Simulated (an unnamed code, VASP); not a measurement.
**Si2W: VASP beside the unnamed code**

One calculation is typed for both programs; each brings its own data sets. How far apart do they land? Of the first pair: The structure shown is the end of the unnamed-code relaxation below.

Calculated with the unnamed code; plane waves, with VASP 6.6.1 beside it; PBEsol.

## 1. Starting point

The structure is tetragonal, space group I4/mmm (No. 139). The conventional cell has a = 3.248 Å, b = 3.248 Å, c = 7.905 Å, α = 90.00°, β = 90.00°, γ = 90.00°. Nearest to Si lie 5 Si at 2.61 to 2.66 Å and 5 W at 2.64 to 2.65 Å. Nearest to W lie 10 Si at 2.64 to 2.65 Å. Farther neighbours are not listed.

## 2. The unnamed code: relaxation, PBEsol

The unnamed code runs on its PAW soft_1 files.

This run makes the geometry at which the two programs are then compared.

Input file input.yaml:

```yaml
crystal:
  lattice:
    - [-1.6232993154, 1.6232993154, 3.9557118655]
    - [1.6232993154, -1.6232993154, 3.9557118655]
    - [1.6232993154, 1.6232993154, -3.9557118655]
  atoms:
    - { symbol: Si, position: [0.3348613043, 0.3348613043, 0.0] }
    - { symbol: Si, position: [0.6651386957, 0.6651386957, 0.0] }
    - { symbol: W, position: [0.0, 0.0, 0.0] }
kpoints:
  mp_grid: { grid: [20, 20, 20] }
hamiltonian:
  xc: pbesol
  pseudopotentials: { kind: paw, paw: { folder: soft_1 }, xc_functional: pbe }
scf:
  occupations: { method: methfessel_paxton, width: 0.2 }
output:
  forces: true
  stress: true
  eigenvalues: true
relax:
  adjacent_minimum: "off"
  f_tol: 0.001
  max_steps: 60
  cell: { stress_tol: 0.01, fix: [volume] }
```

On the command line:

```bash
$ dft run input.yaml --threads 4 --pin off --max-ram 10240MiB --backend cpu --events-out ev --progress --plain --runs-dir out
```

Numbers of over 12 decimals in the logs are rounded to 6 here.

Output:

```text
Engine: dft, x86_64-unknown-linux-gnu
Pseudopotentials: kind: paw
Pseudopotential: Si, paw, valence charge 4, recommended cutoff 420 eV (normal), soft_1/Si.paw
Pseudopotential: W, paw, valence charge 14, recommended cutoff 420 eV (normal), soft_1/W.paw
Functional definition: PBEsol
  exchange = pbesol_x
  correlation = pbesol_c
Crystal: 3 atoms, lattice volume = 41.695 Å³
Basis set: ecut = 420 eV, 841 PW (Γ), exchange–correlation on 64×64×64 points (8 copies of the dense FFT grid, shifted against one another)
Bands: 15, of which v1, the nominal top of the filled ones, is band 11 counted from 1 (10 counted from 0)
Symmetry: 16 space group operations
Space group: I4/mmm (ITA 139), of the structure as read, at distance tolerance 3.5e-5 Å
k-points: 641 of 8000
Non-local potential: Si, projectors of the file, l = 0: 2, l = 1: 2, l = 2: 1
Non-local potential: W, projectors of the file, l = 0: 3, l = 1: 2, l = 2: 2, l = 3: 1
PAW form: soft (Blöchl's): semilocal exchange-correlation on the pseudo side does not see the compensation charge
PAW frozen core: Si, regenerated for the run's functional, and the local potential with it (the file was generated under x = pbe(κ = 0.804, μ = 0.219515), c = pbe(β = 0.066725))
PAW frozen core: W, regenerated for the run's functional, and the local potential with it (the file was generated under x = pbe(κ = 0.804, μ = 0.219515), c = pbe(β = 0.066725))
PAW one-centre angular grid: Si, 110 points (default); XC on 64 Gauss nodes
PAW one-centre angular grid: W, 590 points (default); XC on 64 Gauss nodes
Initial density: superposition of atomic densities (chi_scale 0.1, normalization cell, long waves kept (reshape's long-wave potential 0.00 eV rms))
Initial wavefunctions: pseudopotential atomic-orbital guess
Functional: x = pbesol(κ = 0.804, μ = 0.123457), c = pbesol(β = 0.046)
SCF iter   1: F=—  HF=-11502.215420 eV  |F-HF|=—  |Δ(HF+E_count)|=         —  Δρ=4.96e-2  dr2=1.08e0  ethr=3.10e-3  ⟨swp⟩=5.2  Hψ=55755  notcnv=0
preconditioner: auto → Kerker (q_TF=auto, 2.453 Å⁻¹)  [metal: Δε(μ)=0.031 eV  Ē_g=8.076 eV  σ=0.200 eV  W_gap=0.13  n_scr=10 (ndim 8)  ℏωp=21.5 eV  f_vac=0.000  D(μ)=0.31/eV (n_scr^D=0)]
SCF iter   2: F=—  HF=-11501.949255 eV  |F-HF|=—  |Δ(HF+E_count)|=   2.66e-1  S|Δr|=    0.00e0  Δρ=2.59e-2  dr2=2.20e-1  ethr=3.10e-3  ⟨swp⟩=2.3  Hψ=18361  notcnv=0
SCF iter   3: F=—  HF=-11501.873657 eV  |F-HF|=—  |Δ(HF+E_count)|=   7.56e-2  S|Δr|=    0.00e0  Δρ=7.05e-3  dr2=1.71e-2  ethr=1.00e-3  ⟨swp⟩=2.7  Hψ=17051  notcnv=0
SCF iter   4: F=—  HF=-11501.867455 eV  |F-HF|=—  |Δ(HF+E_count)|=   6.20e-3  S|Δr|=    0.00e0  Δρ=5.37e-4  dr2=6.63e-5  ethr=7.76e-5  ⟨swp⟩=2.6  Hψ=14246  notcnv=0
SCF iter   5: F=—  HF=-11501.867439 eV  |F-HF|=—  |Δ(HF+E_count)|=   1.60e-5  S|Δr|=    0.00e0  Δρ=6.84e-5  dr2=1.71e-6  ethr=3.01e-7  ⟨swp⟩=2.1  Hψ=14762  notcnv=0
SCF iter   6: F=-11501.867439 eV  HF=-11501.867439 eV  |F-HF|=3.20e-8  |Δ(HF+E_count)|=   1.38e-7  S|Δr|=    0.00e0  Δρ=1.30e-5  dr2=7.18e-8  ethr=4.55e-10  ⟨swp⟩=6.6  Hψ=48085  notcnv=0
SCF 1 converged in 6 iterations: F = -11501.867439 eV  dr2 = 7.18e-8
  greatest PAW one-centre occupation: 0.999 electrons in one spin orbital (limit 2), on the W atom at site 2 (counted from 0), in its partial waves of l = 0
relax step   1: F+E_penalty+E_count = -11501.86743880 eV  Δ(F+E_penalty+E_count) = +0.000e0 eV  max|allowed force component| = 5.178e-2 eV/Å  Δτ_max = 0.0000 Å  P = -8.424 GPa  Ω = 41.695 Å³  fix = [volume]  reactions: volume -8.424 GPa  (6 SCF iters, dr2 threshold 1.00e-7 eV, accepted)
[...]
relax step   2: F+E_penalty+E_count = -11501.86761702 eV  Δ(F+E_penalty+E_count) = -1.782e-4 eV  max|allowed force component| = 3.746e-3 eV/Å  Δτ_max = 0.0024 Å  P = -8.336 GPa  Ω = 41.695 Å³  fix = [volume]  reactions: volume -8.336 GPa  (3 SCF iters, dr2 threshold 3.00e-7 eV, accepted)
[...]
relax step   3: F+E_penalty+E_count = -11501.86764051 eV  Δ(F+E_penalty+E_count) = -2.349e-5 eV  max|allowed force component| = 2.392e-3 eV/Å  Δτ_max = 0.0001 Å  P = -8.346 GPa  Ω = 41.695 Å³  energy of the carried Pulay correction = +6.308e-16 eV  fix = [volume]  reactions: volume -8.346 GPa  (3 SCF iters, dr2 threshold 1.12e-7 eV, accepted)
[...]
relax step   4: F+E_penalty+E_count = -11501.86764104 eV  Δ(F+E_penalty+E_count) = -5.392e-7 eV  max|allowed force component| = 1.444e-4 eV/Å  Δτ_max = 0.0001 Å  P = -8.345 GPa  Ω = 41.695 Å³  energy of the carried Pulay correction = +4.848e-16 eV  fix = [volume]  reactions: volume -8.345 GPa  (4 SCF iters, dr2 threshold 1.20e-9 eV, accepted)
[...]
relax step   5: F+E_penalty+E_count = -11501.86764143 eV  Δ(F+E_penalty+E_count) = -3.853e-7 eV  max|allowed force component| = 1.438e-4 eV/Å  Δτ_max = 0.0000 Å  P = -8.345 GPa  Ω = 41.695 Å³  fix = [volume]  reactions: volume -8.345 GPa  stress off target by 2.03e-3 GPa on what of the cell is left free  SCF on the basis re-selected at this cell (its energy is not comparable with the rows above)  (4 SCF iters)
basis re-selected at this cell: Δ(F+E_penalty+E_count) = -3.853e-7 eV, ΔP = +0.000 GPa vs the last step (what re-selecting the basis moved, of the pressure what is left beyond the Pulay correction that the steps carried, after the strain that the cell walked since its last selection, with what the two solves' SCF thresholds leave and, on support functions, any second-order correction that the steps lacked; it is no m [...]
SCF converged after 4 iterations
Stability not checked: this state was not tested for a lower state beside it, because cold or Methfessel-Paxton smearing, or corrected tetrahedra, fill the levels in a way that the test cannot read (fill_not_monotonic; see scf.lower_state_search)
Free energy (F): -11501.867641 eV
Harris-Foulkes:  -11501.867641 eV  (|F-HF|=7.28e-12)
Internal energy: -11501.869193 eV  (E = F + TS)
E sigma→0 (E₀):  -11501.868029 eV
Entropy (-TS):   0.001551 eV (0.517 meV/atom)
Fermi energy:    15.947419 eV
--- Per-component energies (eV) ---
  E_band       = -95.752653
  E_kinetic    = 509.850018
  E_local      = -908.585300  (includes V_loc(G=0)·N_el)
  E_nonlocal   = 20.761516
  E_hartree    = 390.397636
  E_xc         = -381.295569
  E_vxc        = -331.524204  (∫ρ·V_xc dr)
  E_paw        = -9446.348806  (= ΣΔE_a)
  E_vpaw       = -167.050182  (= ΣTr[D̂ρ^β])
  E_aug_tail   = 0.000219  (compensation charges beyond the density's cutoff)
  E_ewald      = -1686.933886
  E_core_change = 0.284979  (= ΣΔE_core)
  E_smearing   = 0.001551  (= −TS)
  E_closure    = -0.000000  (closes the sum)
  Σ components = -11501.867641   (vs F -11501.867641, Δ=0.00e0)
--- Forces (eV/Å), atoms counted from 1 ---
  atom   1  Si     0.00000000     0.00000000     0.00014382
  atom   2  Si    -0.00000000     0.00000000    -0.00014382
  atom   3  W     -0.00000000    -0.00000000     0.00000000
  max |Σ_I F_I| component: 8.33e-17 eV/Å
--- Stress (GPa, compression-positive) ---
       -8.344378       0.000000       0.000000
        0.000000      -8.344378       0.000000
        0.000000       0.000000      -8.347428
  P = ⅓ Tr σ = -8.3454 GPa (-83.454 kbar)
--- Band table (eV; the first three rows and the last of 641) ---
  k-point 0: bands = [... 7 lower, 12.7560, 13.2249, 13.2249, 16.5418, 18.5645, 18.9412, 18.9412, 19.0147]
  k-point 1: bands = [... 7 lower, 12.7714, 13.0205, 13.5199, 16.1311, 18.4354, 19.0001, 19.0086, 19.2467]
  k-point 2: bands = [... 7 lower, 12.5120, 12.8207, 13.9837, 15.1977, 18.2224, 19.1584, 19.1660, 19.7357]
  k-point 640: bands = [... 7 lower, 13.4876, 15.1553, 15.1553, 15.4857, 15.4857, 16.7067, 20.3897, 20.4911]
--- Relaxed structure (4 steps of the walk, 4 accepted, 1 SCFs on fresh bases) ---
  F+E_penalty+E_count = -11501.86764143 eV   max|allowed force component| = 1.438e-4 eV/Å   (the final SCF, on the basis selected at the relaxed cell)
  cell:  # Å, volume = 41.6948 Å³
    - [-1.624010, 1.624010, 3.952252]
    - [1.624010, -1.624010, 3.952252]
    - [1.624010, 1.624010, -3.952252]
  atoms:
    - { symbol: Si, position: [0.335199, 0.335199, 0] }
    - { symbol: Si, position: [0.664801, 0.664801, 0] }
    - { symbol: W, position: [0, 0, 0] }
```

The job ended after 17 s (4 threads of AMD EPYC 9B14 (Zen 4), shared host; peak memory 0.74 GiB).

## 3. VASP: single point, PBEsol, cell relaxed in part, pair 1

The same cell, functional, mesh and smearing now go to VASP, with its own data sets.

Lines of VASP's logs that name or quote its potential files are left out.

Input file INCAR:

```
SYSTEM = Si2W
PREC = Accurate
ENCUT = 600
EDIFF = 1E-06
NELM = 120
ISMEAR = 1
SIGMA = 0.2
LREAL = .FALSE.
ALGO = Normal
GGA = PS
NBANDS = 13
LASPH = .TRUE.
LORBIT = 11
LWAVE = .FALSE.
LCHARG = .FALSE.
ISIF = 2
GGA_COMPAT = .FALSE.
KPAR = 2
```

Input file POSCAR:

```
Si2W
1.0
   -1.6240097156      1.6240097156      3.9522518814
    1.6240097156     -1.6240097156      3.9522518814
    1.6240097156      1.6240097156     -3.9522518814
Si W
2 1
Direct
    0.3351985326      0.3351985326      0.0000000000
    0.6648014674      0.6648014674      0.0000000000
    0.0000000000      0.0000000000      0.0000000000
```

Input file KPOINTS:

```
Automatic mesh
0
Gamma
20 20 20
0 0 0
```

PAW data sets: Si and W (PBE family, release 64).

On the command line:

```bash
$ mpirun -np 2 vasp_std
```

Output:

```text
[banner, memory and clock lines left out]
running    2 mpi-ranks, on    1 nodes
 distrk:  each k-point on    1 cores,    2 groups
 distr:  one band on    1 cores,    1 groups

 POSCAR found type information on POSCAR SiW
 POSCAR found :  2 types and       3 ions
|                                                                             |
|               ----> ADVICE to this user running VASP <----                  |
|                                                                             |
|     You enforced a specific xc type in the INCAR file but a different       |
|     [... a line on the potential file left out ...]
|     I HOPE YOU KNOW WHAT YOU ARE DOING!                                     |
|                                                                             |

 LDA part: xc-table for (Slater+PW92), standard interpolation
 POSCAR, INCAR and KPOINTS ok, starting setup
 FFT: planning ... GRIDC
 FFT: planning ... GRID_SOFT
 FFT: planning ... GRID
 WAVECAR not read
 entering main loop
       N       E                     dE             d eps       ncg     rms          rms(c)
DAV:   1     0.318632395083E+02    0.31863E+02   -0.65497E+03 16666   0.105E+03
DAV:   2    -0.247855813357E+02   -0.56649E+02   -0.51493E+02 20414   0.198E+02
DAV:   3    -0.275675331655E+02   -0.27820E+01   -0.26822E+01 22900   0.350E+01
DAV:   4    -0.276104014553E+02   -0.42868E-01   -0.42772E-01 20013   0.493E+00
DAV:   5    -0.276110978076E+02   -0.69635E-03   -0.69603E-03 23895   0.549E-01    0.248E+01
DAV:   6    -0.268257947550E+02    0.78530E+00   -0.23986E+00 25066   0.969E+00    0.995E+00
DAV:   7    -0.267069883594E+02    0.11881E+00   -0.24802E-01 19168   0.330E+00    0.546E+00
DAV:   8    -0.266781809058E+02    0.28807E-01   -0.48294E-02 21760   0.155E+00    0.498E-01
DAV:   9    -0.266779099732E+02    0.27093E-03   -0.24337E-03 20138   0.338E-01    0.274E-01
DAV:  10    -0.266778723913E+02    0.37582E-04   -0.38037E-04 21223   0.125E-01    0.466E-02
DAV:  11    -0.266778542393E+02    0.18152E-04   -0.63737E-05 21327   0.562E-02    0.213E-02
DAV:  12    -0.266778545583E+02   -0.31892E-06   -0.22699E-06 17914   0.117E-02
   1 F= -.26677855E+02 E0= -.26678345E+02  d E =0.147198E-02
```

OUTCAR, selected parts (step 3):

```text
ion  position               nearest neighbor table
   1  0.335  0.335  0.000-   2 2.61   3 2.64   3 2.64   3 2.64   3 2.64   3 2.65   2 2.66   2 2.66
                             2 2.66   2 2.66
   2  0.665  0.665  0.000-   1 2.61   3 2.64   3 2.64   3 2.64   3 2.64   3 2.65   1 2.66   1 2.66
                             1 2.66   1 2.66
   3  0.000  0.000  0.000-   2 2.64   1 2.64   2 2.64   1 2.64   2 2.64   1 2.64   1 2.64   2 2.64
                             1 2.65   2 2.65

  LATTYP: Found a body centered tetragonal cell.
 ALAT       =     3.2480194312
 C/A-ratio  =     2.4336380771

 Subroutine GETGRP returns: Found 16 space group operations
 (whereof 16 operations were pure point group operations)

The static configuration has the point symmetry D_4h.

 Found    641 irreducible k-points:

   k-points           NKPTS =    641   k-points in BZ     NKDIM =    641   number of bands    NBANDS=     13

   dimension x,y,z NGX =    40 NGY =   40 NGZ =   40
   dimension x,y,z NGXF=    80 NGYF=   80 NGZF=   80

   ENCUT  =  600.0 eV  44.10 Ry    6.64 a.u.   9.13  9.13  9.13*2*pi/ulx,y,z

   NELECT =      14.0000    total number of electrons

 k-points in reciprocal lattice and weights: Automatic mesh
   0.00000000  0.00000000  0.00000000       0.000
   0.05000000  0.00000000  0.00000000       0.001
   0.10000000 -0.00000000  0.00000000       0.001
   0.15000000  0.00000000 -0.00000000       0.001
   0.20000000 -0.00000000  0.00000000       0.001
   0.25000000  0.00000000 -0.00000000       0.001
   0.30000000  0.00000000 -0.00000000       0.001
   0.35000000  0.00000000  0.00000000       0.001
   0.40000000  0.00000000  0.00000000       0.001
[...]
-0.45000000 -0.45000000  0.45000000       0.000
   0.50000000  0.50000000  0.50000000       0.000

 average (electrostatic) potential at core
       1 -79.5149       2 -79.5149       3 -35.1522

 E-fermi :  10.0126

 k-point     1 :       0.0000    0.0000    0.0000
  band No.  band energies     occupation
    ...
      2       3.3775      2.00000
      3       6.2963      2.00000
      4       6.8194      2.00000
      5       7.2932      2.00000
      6       7.2932      2.00000
      7      10.5888     -0.00036
      8      12.6503     -0.00000
      9      13.0460     -0.00000
     10      13.0460     -0.00000
     11      13.1219     -0.00000
    ...

 k-point     2 :       0.0500    0.0000    0.0000
  band No.  band energies     occupation
    ...
      2       3.3783      2.00000
      3       6.1594      2.00000
      4       6.8207      2.00000
      5       7.3247      2.00000
      6       7.3497      2.00000
      7      10.3910     -0.02233
      8      12.5147     -0.00000
      9      12.8421     -0.00000
     10      13.2553     -0.00000
     11      13.2729     -0.00000
    ...

 k-point     3 :       0.1000   -0.0000    0.0000
  band No.  band energies     occupation
    ...
      3       5.8336      2.00000
      4       6.8066      2.00000
      5       7.4175      2.00000
      6       7.4625      2.00000
      7       9.9508      1.49686
      8      12.1261     -0.00000
      9      12.4888     -0.00000
     10      13.6121     -0.00000
     11      13.7707     -0.00000
     12      14.6660      0.00000
    ...

  Total       -2.2853452     -2.2853452     -2.2908089      0.0000000     -0.0000000     -0.0000000
  in kB      -87.8173929    -87.8173929    -88.0273427      0.0000000     -0.0000000     -0.0000000
  external PRESSURE =     -87.8873762 kB  Pullay stress =       0.0000000 kB

  energy-cutoff  :      600.00
  volume of cell :       41.69
      direct lattice vectors                 reciprocal lattice vectors
    -1.624009716  1.624009716  3.952251881     0.000000000  0.307879932  0.126510155
     1.624009716 -1.624009716  3.952251881     0.307879932  0.000000000  0.126510155
     1.624009716  1.624009716 -3.952251881     0.307879932  0.307879932  0.000000000

 POSITION                                       TOTAL-FORCE (eV/Angst)
 -----------------------------------------------------------------------------------
      0.00000      0.00000      2.64958        -0.000000     -0.000000      0.007633
      0.00000      0.00000      5.25493         0.000000      0.000000     -0.007633
      0.00000      0.00000      0.00000         0.000000      0.000000      0.000000
 -----------------------------------------------------------------------------------
    total drift:                               -0.000000      0.000000      0.000000

  FREE ENERGIE OF THE ION-ELECTRON SYSTEM (eV)
  ---------------------------------------------------
  free  energy   TOTEN  =       -26.6778545583 eV

  energy  without entropy=      -26.6793265357  energy(sigma->0) =      -26.67834522

 total charge
# of ion       s       p       d       tot
------------------------------------------
    1        0.736   0.868   0.000   1.604
    2        0.736   0.868   0.000   1.604
    3        0.544   0.641   4.438   5.623
--------------------------------------------------
tot          2.016   2.377   4.438   8.832

[... 3 further parts left out ...]
```

The run ends at a pressure of -8.79 GPa, with forces up to 0.0076 eV/Å.

## 4. Differences

Known differences besides the potentials themselves: the data sets hold 22 valence electrons in the unnamed code (on its PAW soft_1 files) and 14 in VASP; the cutoff is 420 eV in the unnamed code and 600 eV in VASP; the unnamed code makes its cores anew for this functional, VASP keeps those of its PBE data sets; the unnamed code's pressure holds a Pulay correction, VASP's none. Total energies have different zeros and are not compared.

Both answers:

```tsv
quantity	unnamed code	VASP	difference
pressure (GPa)	-8.35	-8.79	+0.44
```

The largest component of a force difference here is 7 meV/Å.

## 5. The unnamed code: relaxation, PBEsol

The two programs are compared at the cell with which this relaxation starts, whose forces are those of its first step. The cell compared in this pair holds 39.69 Å³, against 41.69 Å³ for the pair before.

The structure compared here is the start of the unnamed-code relaxation; VASP solves that cell, so the two are compared at the walk's first step.

input.yaml, the sections that differ from step 2:

```yaml
crystal:
  lattice:
    - [-1.591740976, 1.591740976, 3.9163267903]
    - [1.591740976, -1.591740976, 3.9163267903]
    - [1.591740976, 1.591740976, -3.9163267903]
  atoms:
    - { symbol: Si, position: [0.3329711765, 0.3329711765, 0.0] }
    - { symbol: Si, position: [0.6670288235, 0.6670288235, 0.0] }
    - { symbol: W, position: [0.0, 0.0, 0.0] }
# kpoints, hamiltonian, scf, output, relax: as in step 2
```

On the command line:

```bash
$ dft run input.yaml --threads 4 --pin off --max-ram 10240MiB --backend cpu --events-out ev --progress --plain --runs-dir out
```

Output:

```text
[...]
--- Relaxed structure (5 steps of the walk, 5 accepted, 1 SCFs on fresh bases) ---
[...]
cell:  # Å, volume = 39.6902 Å³
    - [-1.595721, 1.595721, 3.896815]
    - [1.595721, -1.595721, 3.896815]
    - [1.595721, 1.595721, -3.896815]
  atoms:
    - { symbol: Si, position: [0.334371, 0.334371, 0] }
    - { symbol: Si, position: [0.665629, 0.665629, 0] }
    - { symbol: W, position: [-1.4995586635353144e-19, -1.499558663535314e-19, 0] }
[key lines of the parts left out:]
SCF converged after 4 iterations
Free energy (F): -11501.907953 eV
Fermi energy:    16.895526 eV
P = ⅓ Tr σ = 2.3820 GPa (23.820 kbar)
```

The job ended after 18 s (4 threads of AMD EPYC 9B14 (Zen 4), shared host; peak memory 0.71 GiB).

(Continued in part 2 of 2.)

[Lines on the potential files, build, host, timing and source positions are cut from VASP's logs without a mark.]

[Logs are printed without paths, hosts, clocks, repeated set-up lines and the standing remarks that a program may print on its own settings, such as how far it seeks lower states.]

[Hosts, paths, dates, database ids (printed as entryN), source tags and the programs' standing remarks are cut or masked in the printed files.]

[VASP runs that did not converge can be left out without a line of their own.]
